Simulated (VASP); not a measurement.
# BaPtO3 (P1) in VASP: further runs

The runs below take BaPtO3 through single point, with PBEsol.

Everything below comes from runs of VASP 6.6.1. Logs are shortened: lines on timing, memory, paths and dates and some standing lists are left out, and cuts for length are marked.

### 1 The cell of the first run

The typed cell holds 5 atoms: a = 4.114 Å, b = 4.169 Å, c = 4.123 Å, α = 89.92°, β = 90.19°, γ = 89.97°.

### 2 Single point, PBEsol

INCAR reads:

```
SYSTEM = BaPtO3
PREC = Accurate ; ENCUT = 700
EDIFF = 1E-6 ; ISMEAR = -1
SIGMA = 0.15 ; LREAL = .False.
LASPH = .True. ; NELM = 120
ALGO = Normal ; ISIF = 2
LWAVE = .False. ; LCHARG = .True.
GGA = PS ; LELF = .True.
LVHAR = .True. ; NBANDS = 31
GGA_COMPAT = .False.
```

KPOINTS reads:

```
Automatic mesh
0
Gamma
  4 4 4
  0 0 0
```

POSCAR reads:

```
BaPtO3
1.0
    4.1135300000      0.0011900000     -0.0069200000
    0.0011900000      4.1691800000      0.0028800000
   -0.0069200000      0.0028800000      4.1228900000
Ba Pt O
1 1 3
Direct
    0.0066700000      0.9949100000      0.0156100000
    0.4962900000      0.4963000000      0.4877900000
    0.4921179817      0.5036813934      0.9871318384
    0.5146500000      0.0039700000      0.5092900000
    0.9904700000      0.5049200000      0.5045800000
```

Potentials or basis: VASP PAW PBE potentials, release 64 (Ba_sv, Pt_sv_GW, O).

Started as:

```
$ cat potpaw_PBE.64/Ba_sv/POTCAR potpaw_PBE.64/Pt_sv_GW/POTCAR potpaw_PBE.64/O/POTCAR > POTCAR
$ mpirun -np 1 vasp_std > vasp.out
```

OUTCAR:

```text
SYSTEM = BaPtO3
   PREC = Accurate
   ENCUT = 700
   EDIFF = 1E-6
   ISMEAR = -1
   LREAL = .False.
   LASPH = .True.
   NELM = 120
   ISIF = 2
   GGA = PS

 ion  position               nearest neighbor table
   1  0.007  0.995  0.016-   3 2.86   5 2.87   4 2.88   4 2.90   4 2.91   3 2.92   5 2.93   5 2.94
                             3 2.95   4 2.96   5 2.99   3 3.00   2 3.48   2 3.49   2 3.54   2 3.55
   2  0.496  0.496  0.488-   5 2.03   4 2.06   3 2.06   3 2.06   5 2.08   4 2.12   1 3.48   1 3.49
                             1 3.54   1 3.55   1 3.63   1 3.63   1 3.67   1 3.67
   3  0.492  0.504  0.987-   2 2.06   2 2.06   1 2.86   1 2.92   1 2.95   1 3.00
   4  0.515  0.004  0.509-   2 2.06   2 2.12   1 2.88   1 2.90   1 2.91   1 2.96
   5  0.990  0.505  0.505-   2 2.03   2 2.08   1 2.87   1 2.93   1 2.94   1 2.99

  LATTYP: Found a triclinic cell.
 ALAT       =     4.1135359927
 B/A-ratio  =     1.4242191827
 C/A-ratio  =     1.0022756141
 COS(alpha) =     0.0013711704
 COS(beta)  =     0.0033604752
 COS(gamma) =     0.7025472798

  Lattice vectors:

 A1 = (  -4.1135300000,  -0.0011900000,   0.0069200000)
 A2 = (  -4.1147200000,  -4.1703700000,   0.0040400000)
 A3 = (  -0.0069200000,   0.0028800000,   4.1228900000)

Analysis of symmetry for initial positions (statically):
=====================================================================
 Subroutine PRICEL returns:
 Original cell was already a primitive cell.

 Routine SETGRP: Setting up the symmetry group for a
 triclinic supercell.

 Subroutine GETGRP returns: Found  1 space group operations
 (whereof  1 operations were pure point group operations)
 out of a pool of  2 trial point group operations.

The static configuration has the point symmetry C_1 .

Analysis of symmetry for dynamics (positions and initial velocities):
=====================================================================
 Subroutine PRICEL returns:
 Original cell was already a primitive cell.

 Routine SETGRP: Setting up the symmetry group for a
 triclinic supercell.

 Subroutine GETGRP returns: Found  1 space group operations
 (whereof  1 operations were pure point group operations)
 out of a pool of  2 trial point group operations.

The dynamic configuration has the point symmetry C_1 .

 Subroutine INISYM returns: Found  1 space group operations
 (whereof  1 operations are pure point group operations),
 and found     1 'primitive' translations
[... 92 lines left out ...]
   PREC   = accura    normal or accurate (medium, high low for compatibility)
   ISTART =      0    job   : 0-new  1-cont  2-samecut
   ICHARG =      2    charge: 1-file 2-atom 10-const
   ISPIN  =      1    spin polarized calculation?
   LNONCOLLINEAR =      F non collinear calculations
   LSORBIT =      F    spin-orbit coupling
   LASPH  =      T    aspherical Exc in radial PAW
   ENCUT  =  700.0 eV  51.45 Ry    7.17 a.u.   8.87  8.99  8.89*2*pi/ulx,y,z
   NELM   =    120;   NELMIN=  2; NELMDL= -5     # of ELM steps
   EDIFF  = 0.1E-05   stopping-criterion for ELM
   LREAL  =      F    real-space projection
[... 7 lines left out ...]
   TEBEG  =    0.0;   TEEND  =   0.0 temperature during run
   PSTRESS=    0.0 pullay stress
   NELECT =      46.0000    total number of electrons
   NUPDOWN=      -1.0000    fix difference up-down
   EMIN   =  10.00;   EMAX   =-10.00  energy-range for DOS
   EFERMI =   0.00;   METHOD = LEGACY
   ISMEAR =    -1;   SIGMA  =   0.15  broadening in eV -4-tet -1-fermi 0-gaus
   EFERMI_NEDOS =   21; number of points for ismear=-14 and -15
   IALGO  =     38    algorithm
   IMIX   =      4    mixing-type and parameters
     AMIX     =   0.40;   BMIX     =  1.00
     AMIX_MAG =   1.60;   BMIX_MAG =  1.00
  volume/ion in A,a.u.               =      14.14        95.43
  Fermi-wavevector in a.u.,A,eV,Ry     =   1.418531  2.680635 27.378064  2.012231
  Thomas-Fermi vector in A             =   2.539647
   LORBIT       =      0    0 simple, 1 ext, 2 COOP (PROOUT), +10 PAW based schemes
   GGA     = PS    functional components
   LHFCALC =     F    Hartree Fock is set to
   AEXX    =    0.0000 exact exchange contribution
   IVDW    =     0    specifies the selected vdW correction
   LEPSILON=     F    determine dielectric tensor
   LRPA    =     F    only Hartree local field effects (RPA)
 non-spin polarized calculation
  energy-cutoff  :      700.00
  volume of cell :       70.71
 maximum number of plane-waves:      3010
   NGX = 17   NGY = 17   NGZ = 17

 number of electron      46.0000001 magnetization

 Free energy of the ion-electron system (eV)
  ---------------------------------------------------
  ext. energy  EPLUGINS =         0.00000000
  ---------------------------------------------------
  free energy    TOTEN  =       -31.82444649 eV

  energy without entropy =      -31.51582762  energy(sigma->0) =      -31.67013705

 E-fermi :   4.0724     XC(G=0): -11.4392

 val. band max:        4.0701374801   @ k =  -0.2500   0.2500   0.5000
 cond. band min:       4.0780980943   @ k =   0.5000   0.5000   0.2500
 fundamental gap:      0.0079606142
 Fermi energy:         4.0723706397

 k-point     1 :       0.0000    0.0000    0.0000
  band No.  band energies     occupation
      1     -95.4207      2.00000
      2     -49.4830      2.00000
      3     -49.4691      2.00000
      4     -49.4229      2.00000
      5     -21.7303      2.00000
      6     -14.1036      2.00000
[... 805 lines left out ...]
     30      11.7434      0.00000
     31      12.6174      0.00000

 [... further k-points ...]

------------------------ aborting loop because EDIFF is reached ----------------------------------------

  FORCE on cell =-STRESS in cart. coord.  units (eV):
  Direction    XX          YY          ZZ          XY          YZ          ZX
  --------------------------------------------------------------------------------------
  -------------------------------------------------------------------------------------
  Total       -2.4546128     -2.5748057     -2.5822539     -0.0482830     -0.0793287      0.1024945
  in kB      -55.6196154    -58.3430931    -58.5118634     -1.0940551     -1.7975272      2.3224461
  external PRESSURE =     -57.4915240 kB  Pullay stress =       0.0000000 kB

 VOLUME and BASIS-vectors are now :
 -----------------------------------------------------------------------------
  energy-cutoff  :      700.00
  volume of cell :       70.71
      direct lattice vectors                 reciprocal lattice vectors
     4.113530000  0.001190000 -0.006920000     0.243100915 -0.000069670  0.000408078
     0.001190000  4.169180000  0.002880000    -0.000069670  0.239855455 -0.000167665
    -0.006920000  0.002880000  4.122890000     0.000408078 -0.000167665  0.242549112

 POSITION                                       TOTAL-FORCE (eV/Angst)
 -----------------------------------------------------------------------------------
      0.02851      4.14801      0.06718        -0.126404      0.048671     -0.320128
      2.03872      2.07116      2.00910        -0.120919      0.331940      0.364590
      2.01811      2.10337      4.06788        -0.002129     -0.031216      0.260728
      2.11351      0.01863      2.09620        -0.167633     -0.314777     -0.172053
      4.07144      2.10773      2.07493         0.417085     -0.034617     -0.133137
 -----------------------------------------------------------------------------------
    total drift:                                0.000093     -0.000366     -0.000044

  FREE ENERGIE OF THE ION-ELECTRON SYSTEM (eV)
  ---------------------------------------------------
  free  energy   TOTEN  =       -31.8244464930 eV

  energy  without entropy=      -31.5158276158  energy(sigma->0) =      -31.67013705
```

OSZICAR:

```text
N       E                     dE             d eps       ncg     rms          rms(c)
DAV:   1     0.444041591000E+03    0.44404E+03   -0.33043E+04  2328   0.188E+03
DAV:   2    -0.174285255707E+02   -0.46147E+03   -0.44392E+03  2745   0.464E+02
DAV:   3    -0.429808438772E+02   -0.25552E+02   -0.24991E+02  2742   0.104E+02
DAV:   4    -0.436339707966E+02   -0.65313E+00   -0.65128E+00  2967   0.152E+01
DAV:   5    -0.436474764628E+02   -0.13506E-01   -0.13502E-01  2892   0.167E+00    0.474E+01
DAV:   6    -0.336645439662E+02    0.99829E+01   -0.71094E+01  2651   0.472E+01    0.535E+01
DAV:   7    -0.318973949657E+02    0.17671E+01   -0.78119E+00  2578   0.211E+01    0.351E+01
DAV:   8    -0.319892335954E+02   -0.91839E-01   -0.13124E+00  2722   0.855E+00    0.481E+00
DAV:   9    -0.318573490570E+02    0.13188E+00   -0.64239E-01  3104   0.519E+00    0.322E+00
DAV:  10    -0.318291838303E+02    0.28165E-01   -0.15843E-01  2763   0.184E+00    0.248E+00
DAV:  11    -0.318259803020E+02    0.32035E-02   -0.16608E-02  2703   0.781E-01    0.113E+00
DAV:  12    -0.318251767291E+02    0.80357E-03   -0.18477E-03  2910   0.248E-01    0.884E-01
DAV:  13    -0.318246075327E+02    0.56920E-03   -0.93334E-04  2849   0.191E-01    0.558E-01
DAV:  14    -0.318244533789E+02    0.15415E-03   -0.33449E-04  2722   0.123E-01    0.932E-02
DAV:  15    -0.318244459970E+02    0.73819E-05   -0.78520E-05  2716   0.578E-02    0.216E-02
DAV:  16    -0.318244464930E+02   -0.49602E-06   -0.39800E-06  2398   0.162E-02
   1 F= -.31824446E+02 E0= -.31670137E+02  d E =-.308619E+00
```

It took 1.8 min on 1 thread of Intel Xeon Platinum 8375C at 2.90GHz (Ice Lake), shared host; peak memory 0.3 GiB.

What came out:

```
Free energy            : -31.8244 eV
Pressure               : -5.7 GPa
Largest force          : 0.508 eV/Å
Band gap on the k mesh : zero (bands 23 and 24 overlap by 1.46 eV)
```

Forces on the atoms (eV/Å):
```
Ba  -0.126  0.049 -0.320
Pt  -0.121  0.332  0.365
O   -0.002 -0.031  0.261
O   -0.168 -0.315 -0.172
O    0.417 -0.035 -0.133
```

Stress tensor (GPa, compression positive):
```
-5.56 -0.11  0.23
-0.11 -5.83 -0.18
 0.23 -0.18 -5.85
```

Caveat: the k points lie up to 0.38 Å⁻¹ apart, too coarse for converged energies and pressures of a metal; the PAW data sets were made with another functional, which shifts forces and pressure a little; spin-orbit coupling is left out, which moves the levels of the heavy elements.

### 3 Single point, PBEsol

This run uses another cell than the first one, of 14.21 Å³/atom.

INCAR reads:

```
PREC = Accurate
ENCUT = 700
EDIFF = 1E-6
ISMEAR = -1
SIGMA = 0.15
LREAL = False
LASPH = True
NELM = 120
ALGO = Normal
ISIF = 2
LWAVE = False
LCHARG = False
GGA = PS
NBANDS = 31
GGA_COMPAT = False
```

KPOINTS reads:

```
regular mesh
0
Gamma
  4 4 4
```

POSCAR reads:

```
BaPtO3
1.0
    4.1203744885      0.0011919800     -0.0069315142
    0.0011919800      4.1761170843      0.0028847920
   -0.0069315142      0.0028847920      4.1297500626
Ba Pt O
1 1 3
Direct
    0.0066700000      0.9949100000      0.0156100000
    0.4962900000      0.4963000000      0.4877900000
    0.4969800000      0.5036800000      0.9871400000
    0.5146500000      0.0039700000      0.5092900000
    0.9904700000      0.5049200000      0.5045800000
```

Potentials or basis: VASP PAW PBE potentials, release 64 (Ba_sv, Pt_sv_GW, O).

Started as:

```
$ cat potpaw_PBE.64/Ba_sv/POTCAR potpaw_PBE.64/Pt_sv_GW/POTCAR potpaw_PBE.64/O/POTCAR > POTCAR
$ mpirun -np 1 vasp_std > vasp.out
```

Wall time 59 s (1 thread of Intel Xeon 6975P-C (Granite Rapids), shared host); peak memory 0.29 GiB.

The run converged. Its results:

| Quantity | Value |
| --- | --- |
| Free energy | -31.8114 eV |
| Pressure | -6.4 GPa |
| Largest force | 0.500 eV/Å |
| Band gap on the k mesh | zero (bands 23 and 24 overlap by 1.47 eV) |

Forces in eV/Å, atoms in the order of the input:
```
Ba  -0.120  0.045 -0.314
Pt  -0.098  0.324  0.367
O   -0.045 -0.030  0.260
O   -0.173 -0.304 -0.175
O    0.436 -0.035 -0.138
```

Stress tensor (GPa, compression positive):
```
-6.21 -0.09  0.21
-0.09 -6.46 -0.17
 0.21 -0.17 -6.46
```

Levels at points of the mesh, in eV from the Fermi level:
```
           k point  band 21  band 22  band 23  band 24  band 25  band 26  band 27  band 28
(0.00, 0.00, 0.00)    -1.63    -1.46    -1.43    -1.06    -0.97     3.85     4.00     4.10
(0.50, 0.00, 0.00)    -1.93    -1.09    -0.09    -0.05     1.28     5.84     6.15     6.92
(0.00, 0.50, 0.00)    -2.01    -1.10    -0.16    -0.11     1.31     5.66     6.09     6.99
(0.50, 0.50, 0.00)    -0.33    -0.24    -0.11    -0.09     4.47     6.21     6.75     8.24
(0.00, 0.00, 0.50)    -1.97    -1.08    -0.08    -0.06     1.31     5.81     6.13     6.92
(0.50, 0.00, 0.50)    -0.24    -0.22    -0.13    -0.05     4.64     6.31     6.83     8.14
(0.00, 0.50, 0.50)    -0.33    -0.24    -0.10    -0.04     4.45     6.24     6.70     8.24
(0.50, 0.50, 0.50)     0.36     0.40     0.41     4.33     4.62     5.23     5.23     5.31
```

Caveat: the k points lie up to 0.38 Å⁻¹ apart, too coarse for converged energies and pressures of a metal; the PAW data sets were made with another functional, which shifts forces and pressure a little; spin-orbit coupling is left out, which moves the levels of the heavy elements.
